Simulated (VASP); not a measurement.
La3In: single point with PBEsol

The system is La3In.

```
CELL_PARAMETERS angstrom
5.08540 0.00000 0.00000
0.00000 5.08540 0.00000
0.00000 0.00000 5.08540
ATOMIC_POSITIONS crystal
La 0.00000 0.50000 0.50000
La 0.50000 0.00000 0.50000
La 0.50000 0.50000 0.00000
In 0.00000 0.00000 0.00000
```

```json
{"Program": "VASP 6.6.1", "Task": "single point", "Functional": "PBEsol", "Potentials or basis": "VASP PAW PBE potentials, release 64 (La, In_d)", "Cutoff": "520 eV", "k mesh": "7 × 7 × 7", "Occupations": "fermi-dirac, width 0.05 eV", "Spin": "no spin polarisation"}
```

| Property | Result |
| --- | --- |
| Pressure | -2.7 GPa |
| Band gap on the k mesh | zero (band 23 reaches 8.13 eV, above the bottom of band 24 at 7.11 eV) |

Levels at points of the mesh, in eV from the Fermi level:
| k point | band 20 | band 21 | band 22 | band 23 | band 24 | band 25 | band 26 | band 27 |
| --- | --- | --- | --- | --- | --- | --- | --- | --- |
| (0.00, 0.00, 0.00) | -0.89 | -0.89 | -0.85 | -0.85 | -0.85 | 0.82 | 0.82 | 0.82 |

Run time: 110 s on 1 thread of AMD EPYC 7R43 64-Core Processor (Zen 3) (shared host), peak memory 0.25 GiB.

Caveat: the PAW data sets were made with another functional, which shifts forces and pressure a little; spin-orbit coupling is left out, which moves the levels of the heavy elements.
